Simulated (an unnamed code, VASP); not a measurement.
# NiPt: VASP beside the unnamed code, part 3 of 3

Aim: how closely do two programs agree when they are given the same cell, functional and k mesh? Of the first pair: The cell is taken from a series of runs on this material, whose earlier steps may have relaxed, scaled, displaced or heated it; both programs get it as it stands.

VASP 6.6.1 and the unnamed code.

So far: The starting structure; the unnamed code: relaxation of cell and atoms, BLYP with D3(BJ); VASP: relaxation of cell and atoms, BLYP with D3(BJ); Comparison; the unnamed code: relaxation of cell and atoms, PBE with D3(BJ); VASP: relaxation of cell and atoms, PBE with D3(BJ).

### 8. The unnamed code: relaxation of cell and atoms, PBEsol with D3(BJ)

Level of this step: the unnamed code beside VASP: Kohn-Sham DFT, plane waves, PBEsol with D3(BJ) (unnamed code).

The relaxed volume is the usual yardstick between codes: in a stiff, nearly cubic crystal its relative difference is about their pressure difference at one cell divided by the bulk modulus.

The two relaxations start from unlike cells of this crystal, so only their ends are compared.

Input file input.yaml:

```yaml
crystal:
  lattice:
    - [2.7099397941, 0.0, 0.0]
    - [0.0, 2.7099397941, 0.0]
    - [0.0, 0.0, 3.57832]
  atoms:
    - { symbol: Ni, position: [0.5, 0.5, 0.5], spin: 2.0 }
    - { symbol: Pt, position: [0.0, 0.0, 0.0] }
kpoints:
  mp_grid: { grid: [14, 14, 10] }
hamiltonian:
  xc: pbesol
  dispersion: d3bj
scf:
  occupations: { method: gaussian, width: 0.1 }
output:
  forces: true
  stress: true
  eigenvalues: true
  populations: true
magnetization:
  spin_polarized: true
relax:
  adjacent_minimum: "off"
  f_tol: 0.005
  max_steps: 60
  cell: { stress_tol: 0.03 }
```

Run with:

```bash
> dft run input.yaml --threads 4 --pin off --max-ram 8192MiB --backend cpu --events-out ev --progress --plain --runs-dir out
```

Numbers of over 12 decimals in the logs are rounded to 6 here.

Log:

```text
[...]
Crystal: 2 atoms, lattice volume = 26.278 Å³
Basis set: ecut = 420 eV, 519 PW (Γ), exchange–correlation on 40×40×48 points (8 copies of the dense FFT grid, shifted against one another)
Bands: 23, of which v1, the nominal top of the filled ones, is band 18 counted from 1 (17 counted from 0)
Symmetry: 16 space group operations
[...]
cell:  # Å, volume = 24.9395 Å³
    - [2.658102, 0, 0.0]
    - [0, 2.658102, 0.0]
    - [0.0, 0.0, 3.529753]
  atoms:
    - { symbol: Ni, position: [0.5, 0.5, 0.5] }
    - { symbol: Pt, position: [0, 0, 0.0] }
--- Löwdin populations: 2 sites ---
  site symbol       q [e]    m [muB]
     0     Ni     17.6494     0.5973
     1     Pt     17.9728     0.3330
  spilling = 0.010494 (of n_electrons = 36.000000)
[key lines of the parts left out:]
SCF converged after 9 iterations
Magnetization: 0.9029 μB (18.4515 up, 17.5485 down)
Free energy (F): -18190.164911 eV
Fermi energy:    22.138557 eV
P = ⅓ Tr σ = 0.0001 GPa (0.001 kbar)
```

Elapsed: 34 s, on 4 threads of Arm Neoverse V2, shared host; peak memory 0.51 GiB.

### 9. VASP: relaxation of cell and atoms, PBEsol with D3(BJ)

Its own start cell and the same functional, mesh and smearing now go to VASP, with its own data sets.

Input file INCAR:

```
SYSTEM = NiPt
PREC = Accurate
ENCUT = 600
EDIFF = 1E-07
NELM = 200
ISMEAR = 0
SIGMA = 0.1
LREAL = .FALSE.
ALGO = Normal
GGA = PS
IVDW = 12
NBANDS = 18
ISPIN = 2
MAGMOM = 0.62 0.31
LASPH = .TRUE.
LMAXMIX = 4
LORBIT = 11
LWAVE = .FALSE.
LCHARG = .FALSE.
ISIF = 3
IBRION = 2
NSW = 80
EDIFFG = -0.005
GGA_COMPAT = .FALSE.
NELMIN = 4
KPAR = 2
```

Input file POSCAR:

```
NiPt
1.0
    2.6588985637      0.0000000000      0.0000000000
    0.0000000000      2.6588985637      0.0000000000
    0.0000000000      0.0000000000      3.5032137204
Ni Pt
1 1
Direct
    0.5000000000      0.5000000000      0.5000000000
    0.0000000000      0.0000000000      0.0000000000
```

Input file KPOINTS:

```
Automatic mesh
0
Gamma
14 14 10
0 0 0
```

PAW data sets: Ni and Pt (PBE family, release 64).

Run with:

```bash
> mpirun -np 2 vasp_std
```

Log:

```text
[banner, memory and clock lines left out]
running    2 mpi-ranks, on    1 nodes
[...]
[... a notice as in an earlier step ...]

 LDA part: xc-table for (Slater+PW92), standard interpolation
 POSCAR, INCAR and KPOINTS ok, starting setup
[...]
entering main loop
       N       E                     dE             d eps       ncg     rms          rms(c)
DAV:   1     0.111945923662E+03    0.11195E+03   -0.10345E+04 16216   0.147E+03
DAV:   2    -0.100786276053E+02   -0.12202E+03   -0.11292E+03 15768   0.281E+02
DAV:   3    -0.147560814492E+02   -0.46775E+01   -0.45419E+01 17444   0.613E+01
DAV:   4    -0.148120660373E+02   -0.55985E-01   -0.55932E-01 17576   0.580E+00
[...]
DAV:  15    -0.132614368184E+02   -0.22910E-05   -0.56559E-06 18390   0.532E-02    0.961E-03
DAV:  16    -0.132614368762E+02   -0.57793E-07   -0.13202E-06 20118   0.188E-02    0.241E-03
DAV:  17    -0.132614369111E+02   -0.34857E-07   -0.64479E-08  8570   0.367E-03
   1 F= -.14478914E+02 E0= -.14471449E+02  d E =-.144789E+02  mag=     0.8319
[... from here on, the cycles between the ionic steps are left out ...]
   2 F= -.14477618E+02 E0= -.14470327E+02  d E =0.129529E-02  mag=     0.8980
   3 F= -.14479554E+02 E0= -.14472166E+02  d E =-.640067E-03  mag=     0.8589
   4 F= -.14479553E+02 E0= -.14472166E+02  d E =-.639404E-03  mag=     0.8597
   5 F= -.14479759E+02 E0= -.14472373E+02  d E =-.205323E-03  mag=     0.8642
   6 F= -.14479831E+02 E0= -.14472443E+02  d E =-.278030E-03  mag=     0.8680
   7 F= -.14479832E+02 E0= -.14472443E+02  d E =-.279155E-03  mag=     0.8684
[...]
reached required accuracy - stopping structural energy minimisation
```

Parts of OUTCAR (step 9):

```text
 Edisp (eV)   -1.21038

 Edisp (eV)   -1.21038

  Total      -0.00870    -0.00870    -0.00629     0.00000     0.00000     0.00000
  in kB      -0.55974    -0.55974    -0.40437     0.00000     0.00000     0.00000
  external pressure =       -0.51 kB  Pullay stress =        0.00 kB

 POSITION                                       TOTAL-FORCE (eV/Angst)
 -----------------------------------------------------------------------------------
      1.32873      1.32873      1.76382         0.000000      0.000000      0.000000
      2.65745      0.00000     -0.00000        -0.000000      0.000000      0.000000
 -----------------------------------------------------------------------------------
    total drift:                                0.000000      0.000000     -0.000000

  FREE ENERGIE OF THE ION-ELECTRON SYSTEM (eV)
  ---------------------------------------------------
  free  energy   TOTEN  =       -14.4798323350 eV

  energy  without entropy=      -14.4650541522  energy(sigma->0) =      -14.47244324

 magnetization (x)
# of ion       s       p       d       tot
------------------------------------------
    1       -0.003  -0.007   0.588   0.578
    2       -0.004  -0.018   0.313   0.291
--------------------------------------------------
tot         -0.007  -0.025   0.901   0.868

[... 2 parts as in an earlier step ...]

[... 2 further parts left out ...]
[key lines of the parts left out:]
E-fermi :  10.9966
```

### 10. Side by side

What differs besides the data sets and the points named for the pairs above, as far as they apply: the data sets hold 36 valence electrons in the unnamed code (on its default PAW (the set named soft_2) files) and 20 in VASP. Total energies have different zeros and are not compared.

The two programs side by side:

| quantity | unnamed code | VASP | difference |
| --- | --- | --- | --- |
| volume (Å³) | 24.94 | 24.91 | +0.11 % |
| edge a after relaxation, in the typed setting (Å) | 2.658 | 2.658 | +0.02 % |
| edge c after relaxation, in the typed setting (Å) | 3.530 | 3.528 | +0.06 % |
| total moment (μB) | 0.90 | 0.87 | +0.03 |
| moment on Ni1 (μB) | 0.62 | 0.58 | +0.04 |
| moment on Pt2 (μB) | 0.31 | 0.29 | +0.02 |

### 11. Summary of results

```
difference in volume (relaxation of cell and atoms, BLYP with D3(BJ))   : -0.36 %
difference in volume (relaxation of cell and atoms, PBE with D3(BJ))    : 0.17 %
difference in volume (relaxation of cell and atoms, PBEsol with D3(BJ)) : 0.11 %
```

The difference in volume is -0.36 % (relaxation of cell and atoms, BLYP with D3(BJ)), within the 1.2 % picked in this series as the mark of a large difference, as far as the stopping tolerances let one tell. The data sets hold unlike numbers of valence electrons (36 in the unnamed code and 20 in VASP), so part of the differences may come from the potentials. How closely two codes agree says nothing of how well the functional describes the real material.

[Lines on the potential files, build, host, timing and source positions are cut from VASP's logs without a mark.]

[Logs are printed without paths, hosts, clocks, repeated set-up lines and the standing remarks that a program may print on its own settings, such as how far it seeks lower states.]

[Hosts, paths, dates, database ids (printed as entryN), source tags and the programs' standing remarks are cut or masked in the printed files.]

[VASP runs that did not converge can be left out without a line of their own.]
